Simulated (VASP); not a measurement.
# VOs (P-6m2) in VASP: further runs

One crystal, VOs, is run at these levels: PBEsol; tasks: single point.

All numbers are computed with VASP 6.6.1; they aren't measurements. Logs are shortened: lines on timing, memory, paths and dates and some standing lists are left out, and cuts for length are marked.

## Step 1: Starting point

Symmetry: P-6m2, No. 187, hexagonal system. Conventional cell: a = 2.763 Å, b = 2.763 Å, c = 4.258 Å, α = 90.00°, β = 90.00°, γ = 120.00°. Around Os (site symmetry -6m2) lie 6 V at 2.66 Å and 6 Os at 2.76 Å. V (site symmetry -6m2) has 6 Os at 2.66 Å and 6 V at 2.76 Å as nearest neighbours.

The cell comes from a database or a generator and needn't be the stable form of this composition.

## Step 2: Single point, PBEsol

File INCAR:

```
  PREC = Accurate
  ENCUT = 520
  EDIFF = 1E-7
  ISMEAR = -1
  SIGMA = 0.05
  LREAL = F
  LASPH = T
  NELM = 100
  ALGO = Normal
  ISIF = 2
  LWAVE = F
  LCHARG = T
  GGA = PS
  LELF = T
  LVHAR = T
```

File KPOINTS:

```
regular mesh
0
Gamma
  8 8 5
```

File POSCAR:

```
VOs
1.0
    2.7634120060      0.0000000000      0.0000000000
   -1.3817060030      2.3931849983      0.0000000000
    0.0000000000      0.0000000000      4.2580210000
Os V
1 1
Direct
    0.0000000000      0.0000000000      0.5000000000
    0.6666666667      0.3333333333      0.0000000000
```

Potentials or basis: VASP PAW PBE potentials, release 64 (Os, V_sv).

Started as:

```console
$ cat potpaw_PBE.64/Os/POTCAR potpaw_PBE.64/V_sv/POTCAR > POTCAR
$ mpirun -np 1 vasp_std > vasp.out
```

OUTCAR:

```text
PREC = Accurate
   ENCUT = 520
   EDIFF = 1E-7
   ISMEAR = -1
   LREAL = F
   LASPH = T
   NELM = 100
   ISIF = 2
   GGA = PS

 ion  position               nearest neighbor table
   1  0.000  0.000  0.500-   2 2.66   2 2.66   2 2.66   2 2.66   2 2.66   2 2.66
   2  0.667  0.333  0.000-   1 2.66   1 2.66   1 2.66   1 2.66   1 2.66   1 2.66

  LATTYP: Found a hexagonal cell.
 ALAT       =     2.7634120060
 C/A-ratio  =     1.5408563728

  Lattice vectors:

 A1 = (   2.7634120060,   0.0000000000,   0.0000000000)
 A2 = (  -1.3817060030,   2.3931849983,   0.0000000000)
 A3 = (   0.0000000000,   0.0000000000,   4.2580210000)

Analysis of symmetry for initial positions (statically):
=====================================================================
 Subroutine PRICEL returns:
 Original cell was already a primitive cell.

 Routine SETGRP: Setting up the symmetry group for a
 hexagonal supercell.

 Subroutine GETGRP returns: Found 12 space group operations
 (whereof 12 operations were pure point group operations)
 out of a pool of 24 trial point group operations.

The static configuration has the point symmetry D_3h.

Analysis of symmetry for dynamics (positions and initial velocities):
=====================================================================
 Subroutine PRICEL returns:
 Original cell was already a primitive cell.

 Routine SETGRP: Setting up the symmetry group for a
 hexagonal supercell.

 Subroutine GETGRP returns: Found 12 space group operations
 (whereof 12 operations were pure point group operations)
 out of a pool of 24 trial point group operations.

The dynamic configuration has the point symmetry D_3h.

 Subroutine INISYM returns: Found 12 space group operations
 (whereof 12 operations are pure point group operations),
 and found     1 'primitive' translations

----------------------------------------------------------------------------------------

                                     Primitive cell

  volume of cell :      28.1598

  direct lattice vectors                    reciprocal lattice vectors
     2.763412006  0.000000000  0.000000000     0.361871483  0.208926598  0.000000000
    -1.381706003  2.393184998  0.000000000     0.000000000  0.417853196  0.000000000
     0.000000000  0.000000000  4.258021000     0.000000000  0.000000000  0.234850885

  length of vectors
     2.763412006  2.763412006  4.258021000     0.417853196  0.417853196  0.234850885

  position of ions in fractional coordinates (direct lattice)
     0.000000000  0.000000000  0.500000000
     0.666666667  0.333333333  0.000000000

  ion indices of the primitive-cell ions
   primitive index   ion index
                 1           1
                 2           2

----------------------------------------------------------------------------------------

 KPOINTS: regular mesh

Automatic generation of k-mesh.
 Grid dimensions read from file:
 generate k-points for:    8    8    5

 Generating k-lattice:

  Cartesian coordinates                     Fractional coordinates (reciprocal lattice)
     0.045233935  0.026115825  0.000000000     0.125000000  0.000000000  0.000000000
     0.000000000  0.052231649  0.000000000     0.000000000  0.125000000  0.000000000
     0.000000000  0.000000000  0.046970177     0.000000000  0.000000000  0.200000000

  Length of vectors
     0.052231649  0.052231649  0.046970177

  Shift w.r.t. Gamma in fractional coordinates (k-lattice)
     0.000000000  0.000000000  0.000000000

 Subroutine IBZKPT returns following result:
 ===========================================

 Found     30 irreducible k-points:

 Following reciprocal coordinates:
            Coordinates               Weight
  0.000000  0.000000  0.000000      1.000000
  0.125000  0.000000  0.000000      6.000000
  0.250000  0.000000  0.000000      6.000000
  0.375000  0.000000  0.000000      6.000000
  0.500000  0.000000  0.000000      3.000000
  0.125000  0.125000  0.000000      6.000000
[... 16 lines left out ...]
  0.250000  0.000000  0.400000     12.000000
  0.375000  0.000000  0.400000     12.000000
 [... further k-points ...]
   k-points           NKPTS =     30   k-points in BZ     NKDIM =     30   number of bands    NBANDS=     14
   number of dos      NEDOS =    301   number of ions     NIONS =      2
   total plane-waves  NPLWV =  18432
   dimension x,y,z NGX =    24 NGY =   24 NGZ =   32
   dimension x,y,z NGXF=    48 NGYF=   48 NGZF=   64
   ions per type =               1   1
   NGX,Y,Z   is equivalent  to a cutoff of  14.44, 14.44, 12.49 a.u.
   NGXF,Y,Z  is equivalent  to a cutoff of  28.88, 28.88, 24.99 a.u.
 SYSTEM =  unknown system
   PREC   = accura    normal or accurate (medium, high low for compatibility)
   ISTART =      0    job   : 0-new  1-cont  2-samecut
   ICHARG =      2    charge: 1-file 2-atom 10-const
   ISPIN  =      1    spin polarized calculation?
   LNONCOLLINEAR =      F non collinear calculations
   LSORBIT =      F    spin-orbit coupling
   LASPH  =      T    aspherical Exc in radial PAW
   ENCUT  =  520.0 eV  38.22 Ry    6.18 a.u.   5.14  5.14  7.92*2*pi/ulx,y,z
   NELM   =    100;   NELMIN=  2; NELMDL= -5     # of ELM steps
   EDIFF  = 0.1E-06   stopping-criterion for ELM
   LREAL  =      F    real-space projection
   EDIFFG = 0.1E-05   stopping-criterion for IOM
   NSW    =      0    number of steps for IOM
   IBRION =     -1    ionic relax: 0-MD 1-quasi-New 2-CG
   NFREE  =      0    steps in history (QN), initial steepest desc. (CG)
   ISIF   =      2    stress and relaxation
   ISYM   =      2    0-nonsym 1-usesym 2-fastsym
   POTIM  = 0.5000    time-step for ionic-motion
   TEBEG  =    0.0;   TEEND  =   0.0 temperature during run
   PSTRESS=    0.0 pullay stress
   NELECT =      21.0000    total number of electrons
   NUPDOWN=      -1.0000    fix difference up-down
   EMIN   =  10.00;   EMAX   =-10.00  energy-range for DOS
   EFERMI =   0.00;   METHOD = LEGACY
   ISMEAR =    -1;   SIGMA  =   0.05  broadening in eV -4-tet -1-fermi 0-gaus
   EFERMI_NEDOS =   21; number of points for ismear=-14 and -15
   IALGO  =     38    algorithm
   IMIX   =      4    mixing-type and parameters
     AMIX     =   0.40;   BMIX     =  1.00
     AMIX_MAG =   1.60;   BMIX_MAG =  1.00
  volume/ion in A,a.u.               =      14.08        95.02
  Fermi-wavevector in a.u.,A,eV,Ry     =   1.484584  2.805456 29.987088  2.203989
  Thomas-Fermi vector in A             =   2.598102
   LORBIT       =      0    0 simple, 1 ext, 2 COOP (PROOUT), +10 PAW based schemes
   GGA     = PS    functional components
   LHFCALC =     F    Hartree Fock is set to
   AEXX    =    0.0000 exact exchange contribution
   IVDW    =     0    specifies the selected vdW correction
   LEPSILON=     F    determine dielectric tensor
   LRPA    =     F    only Hartree local field effects (RPA)
 non-spin polarized calculation
  energy-cutoff  :      520.00
  volume of cell :       28.16
 maximum number of plane-waves:       768
 NGX is ok and might be reduce to    24
   NGX = 11   NGY = 11   NGZ = 15

 number of electron      20.9999997 magnetization

 Free energy of the ion-electron system (eV)
  ---------------------------------------------------
  ext. energy  EPLUGINS =         0.00000000
  ---------------------------------------------------
  free energy    TOTEN  =       -21.83097492 eV

  energy without entropy =      -21.79309437  energy(sigma->0) =      -21.81203465

 E-fermi :   8.9819     XC(G=0): -13.4640

 val. band max:        8.9815471520   @ k =   0.2500   0.2500   0.2000
 cond. band min:       8.9821736418   @ k =   0.2500   0.1250   0.0000
 fundamental gap:      0.0006264898
 Fermi energy:         8.9818521111

 k-point     1 :       0.0000    0.0000    0.0000
  band No.  band energies     occupation
      1     -54.8054      2.00000
      2     -28.7652      2.00000
      3     -28.4760      2.00000
      4     -28.4760      2.00000
      5       0.0896      2.00000
      6       3.6474      2.00000
      7       7.0030      2.00000
      8       7.0030      2.00000
      9       8.7426      1.98343
     10       8.9352      1.43557
     11       8.9352      1.43557
     12       9.3624      0.00099
     13       9.3624      0.00099
     14      10.1131      0.00000

 k-point     2 :       0.1250    0.0000    0.0000
  band No.  band energies     occupation
      1     -54.7931      2.00000
      2     -28.7563      2.00000
      3     -28.5525      2.00000
      4     -28.4934      2.00000
      5       0.6769      2.00000
      6       4.0293      2.00000
      7       6.4851      2.00000
      8       7.5170      2.00000
      9       7.8351      2.00000
     10       8.6233      1.99846
     11       8.8619      1.83361
     12       9.3788      0.00071
     13       9.4387      0.00022
     14       9.6660      0.00000

 k-point     3 :       0.2500    0.0000    0.0000
  band No.  band energies     occupation
      1     -54.7632      2.00000
      2     -28.7347      2.00000
      3     -28.7346      2.00000
      4     -28.5350      2.00000
      5       2.1244      2.00000
      6       4.5886      2.00000
      7       6.1033      2.00000
      8       6.1095      2.00000
      9       8.0163      2.00000
     10       8.5850      1.99929
     11       8.9357      1.43172
     12       9.0598      0.34737
     13      10.1457      0.00000
     14      10.4697      0.00000

 k-point     4 :       0.3750    0.0000    0.0000
  band No.  band energies     occupation
      1     -54.7332      2.00000
      2     -28.9133      2.00000
      3     -28.7130      2.00000
      4     -28.5765      2.00000
      5       3.0875      2.00000
      6       4.7808      2.00000
      7       4.9409      2.00000
      8       6.9124      2.00000
      9       7.5229      2.00000
     10       8.7771      1.96725
     11       8.8193      1.92541
     12      10.7521      0.00000
     13      11.4358      0.00000
     14      11.5626      0.00000

 k-point     5 :       0.5000    0.0000    0.0000
  band No.  band energies     occupation
      1     -54.7207      2.00000
      2     -28.9863      2.00000
      3     -28.7040      2.00000
      4     -28.5935      2.00000
      5       3.0756      2.00000
      6       4.5343      2.00000
      7       5.0969      2.00000
      8       7.3397      2.00000
      9       7.4198      2.00000
     10       8.6706      1.99605
     11       9.2203      0.01683
[... 276 lines left out ...]
 k-point    22 :       0.1250    0.0000    0.4000
  band No.  band energies     occupation
      1     -54.7911      2.00000
      2     -28.7755      2.00000
      3     -28.5518      2.00000
      4     -28.4941      2.00000
      5       1.7437      2.00000
      6       4.3272      2.00000
      7       6.2301      2.00000
      8       6.7749      2.00000
      9       7.2510      2.00000
     10       7.5685      2.00000
     11       8.4422      1.99996
     12       8.9666      1.15149
     13      10.6252      0.00000
     14      10.8089      0.00000

 k-point    23 :       0.2500    0.0000    0.4000
  band No.  band energies     occupation
      1     -54.7621      2.00000
      2     -28.7447      2.00000
      3     -28.7307      2.00000
      4     -28.5363      2.00000
      5       2.9634      2.00000
      6       4.5742      2.00000
      7       5.6702      2.00000
      8       6.6069      2.00000
      9       7.4440      2.00000
     10       8.3352      2.00000
     11       8.7765      1.96760
     12       8.8395      1.89032
     13      10.7593      0.00000
     14      11.1951      0.00000

 k-point    24 :       0.3750    0.0000    0.4000
  band No.  band energies     occupation
      1     -54.7330      2.00000
      2     -28.9076      2.00000
      3     -28.7129      2.00000
      4     -28.5782      2.00000
      5       3.2623      2.00000
      6       4.1277      2.00000
      7       5.7243      2.00000
      8       7.2148      2.00000
      9       8.2716      2.00000
     10       8.4399      1.99996
     11       9.4904      0.00008
     12       9.9466      0.00000
     13      11.2838      0.00000
     14      11.6871      0.00000

 [... further k-points ...]

------------------------ aborting loop because EDIFF is reached ----------------------------------------

  FORCE on cell =-STRESS in cart. coord.  units (eV):
  Direction    XX          YY          ZZ          XY          YZ          ZX
  --------------------------------------------------------------------------------------
  -------------------------------------------------------------------------------------
  Total       -1.5590404     -1.5590404     -2.1311421      0.0000000     -0.0000000      0.0000000
  in kB      -88.7029848    -88.7029848   -121.2532224      0.0000000     -0.0000000      0.0000000
  external PRESSURE =     -99.5530640 kB  Pullay stress =       0.0000000 kB

 VOLUME and BASIS-vectors are now :
 -----------------------------------------------------------------------------
  energy-cutoff  :      520.00
  volume of cell :       28.16
      direct lattice vectors                 reciprocal lattice vectors
     2.763412006  0.000000000  0.000000000     0.361871483  0.208926598  0.000000000
    -1.381706003  2.393184998  0.000000000     0.000000000  0.417853196  0.000000000
     0.000000000  0.000000000  4.258021000     0.000000000  0.000000000  0.234850885

 POSITION                                       TOTAL-FORCE (eV/Angst)
 -----------------------------------------------------------------------------------
      0.00000      0.00000      2.12901        -0.000000      0.000000      0.000000
      1.38171      0.79773      0.00000         0.000000     -0.000000      0.000000
 -----------------------------------------------------------------------------------
    total drift:                               -0.000000      0.000000      0.000000

  FREE ENERGIE OF THE ION-ELECTRON SYSTEM (eV)
  ---------------------------------------------------
  free  energy   TOTEN  =       -21.8309749201 eV

  energy  without entropy=      -21.7930943700  energy(sigma->0) =      -21.81203465
```

It took 7.3 s on 1 thread of Intel Xeon 6975P-C (Granite Rapids), shared host; peak memory 0.15 GiB.

Results:

```yaml
Free_energy: -21.8310 eV
Pressure: -10.0 GPa
Band_gap_on_the_k_mesh: none (metal or under the smearing width)
```

Stress tensor (GPa, compression positive):
```
 -8.87   0.00   0.00
  0.00  -8.87   0.00
  0.00   0.00 -12.13
```

Caveat: the PAW data sets were made with another functional, which shifts forces and pressure a little. Spin-orbit coupling is left out, which matters for the levels of Os.

## Step 3: Single point, PBEsol, collinear spin, ferromagnetic start

INCAR, as its differences from that of step 2:

```diff
@@ -12,2 +12,6 @@
   LCHARG = T
+  ISPIN = 2
+  MAGMOM = 1 2
+  LORBIT = 11
+  LMAXMIX = 4
   GGA = PS
```

KPOINTS is that of step 2.

POSCAR is that of step 2.

Potentials or basis: VASP PAW PBE potentials, release 64 (Os, V_sv).

Started as:

```console
$ cat potpaw_PBE.64/Os/POTCAR potpaw_PBE.64/V_sv/POTCAR > POTCAR
$ mpirun -np 1 vasp_std > vasp.out
```

OUTCAR:

```text
PREC = Accurate
   ENCUT = 520
   EDIFF = 1E-7
   ISMEAR = -1
   LREAL = F
   LASPH = T
   NELM = 100
   ISIF = 2
   ISPIN = 2
   LORBIT = 11
   GGA = PS

 ion  position               nearest neighbor table
   1  0.000  0.000  0.500-   2 2.66   2 2.66   2 2.66   2 2.66   2 2.66   2 2.66
   2  0.667  0.333  0.000-   1 2.66   1 2.66   1 2.66   1 2.66   1 2.66   1 2.66

  LATTYP: Found a hexagonal cell.
 ALAT       =     2.7634120060
 C/A-ratio  =     1.5408563728

  Lattice vectors:

 A1 = (   2.7634120060,   0.0000000000,   0.0000000000)
[... 1127 lines left out ...]
  external PRESSURE =     -95.5824830 kB  Pullay stress =       0.0000000 kB

 VOLUME and BASIS-vectors are now :
 -----------------------------------------------------------------------------
  energy-cutoff  :      520.00
  volume of cell :       28.16
      direct lattice vectors                 reciprocal lattice vectors
     2.763412006  0.000000000  0.000000000     0.361871483  0.208926598  0.000000000
    -1.381706003  2.393184998  0.000000000     0.000000000  0.417853196  0.000000000
     0.000000000  0.000000000  4.258021000     0.000000000  0.000000000  0.234850885

 POSITION                                       TOTAL-FORCE (eV/Angst)
 -----------------------------------------------------------------------------------
      0.00000      0.00000      2.12901         0.000000      0.000000      0.000000
      1.38171      0.79773      0.00000        -0.000000      0.000000      0.000000
 -----------------------------------------------------------------------------------
    total drift:                               -0.000000      0.000000      0.000000

  FREE ENERGIE OF THE ION-ELECTRON SYSTEM (eV)
  ---------------------------------------------------
  free  energy   TOTEN  =       -21.8405170762 eV

  energy  without entropy=      -21.8180837909  energy(sigma->0) =      -21.82930043

 total charge

# of ion       s       p       d       tot
------------------------------------------
    1        0.684   0.665   6.047   7.396
    2        2.321   6.230   3.059  11.610
--------------------------------------------------
tot          3.005   6.895   9.106  19.006

 magnetization (x)

# of ion       s       p       d       tot
------------------------------------------
    1       -0.002   0.016  -0.022  -0.008
    2        0.008   0.017   0.497   0.522
--------------------------------------------------
tot          0.005   0.033   0.475   0.513
```

OSZICAR:

```text
N       E                     dE             d eps       ncg     rms          rms(c)
DAV:   1     0.192277003750E+03    0.19228E+03   -0.12747E+04  1936   0.142E+03
DAV:   2    -0.170641817788E+02   -0.20934E+03   -0.20483E+03  2112   0.435E+02
DAV:   3    -0.236436107116E+02   -0.65794E+01   -0.64099E+01  2264   0.805E+01
DAV:   4    -0.237226128146E+02   -0.79002E-01   -0.78587E-01  2040   0.908E+00
DAV:   5    -0.237233469495E+02   -0.73413E-03   -0.73395E-03  2184   0.834E-01    0.242E+01
DAV:   6    -0.235523390194E+02    0.17101E+00   -0.23505E+01  2096   0.398E+01    0.147E+01
DAV:   7    -0.227766704010E+02    0.77567E+00   -0.29883E+01  2464   0.383E+01    0.859E+00
DAV:   8    -0.218801639472E+02    0.89651E+00   -0.32310E+00  2168   0.144E+01    0.252E+00
DAV:   9    -0.218460094561E+02    0.34154E-01   -0.21433E-01  2304   0.308E+00    0.947E-01
DAV:  10    -0.218426635777E+02    0.33459E-02   -0.80926E-03  1984   0.720E-01    0.485E-01
DAV:  11    -0.218408540609E+02    0.18095E-02   -0.68211E-03  2632   0.654E-01    0.221E-01
DAV:  12    -0.218405310014E+02    0.32306E-03   -0.11614E-03  2048   0.273E-01    0.688E-02
DAV:  13    -0.218405177107E+02    0.13291E-04   -0.56081E-05  2056   0.762E-02    0.322E-02
DAV:  14    -0.218405169422E+02    0.76844E-06   -0.55155E-06  2112   0.177E-02    0.110E-02
DAV:  15    -0.218405171140E+02   -0.17175E-06   -0.12620E-06  2112   0.728E-03    0.399E-03
DAV:  16    -0.218405170762E+02    0.37784E-07   -0.12538E-07  1168   0.337E-03
   1 F= -.21840517E+02 E0= -.21829300E+02  d E =-.224333E-01  mag=     0.5938
```

It took 14 s on 1 thread of Intel Xeon 6975P-C (Granite Rapids), shared host; peak memory 0.17 GiB.

Results:

| Quantity | Value |
| --- | --- |
| Free energy | -21.8405 eV |
| Pressure | -9.6 GPa |
| Band gap on the k mesh | none (metal or under the smearing width) |
| Net moment | 0.59 μB per cell |
| Site moments | Os -0.01; V +0.52 μB |
| Valence electrons inside the program's atomic spheres | Os 7.40; V 11.61 |

Stress tensor (GPa, compression positive):
```
 -8.42   0.00   0.00
  0.00  -8.42   0.00
  0.00   0.00 -11.84
```

Caveat: the PAW data sets were made with another functional, which shifts forces and pressure a little. Spin-orbit coupling is left out, which matters for the levels of Os.

(Continued in part 2 of 2.)
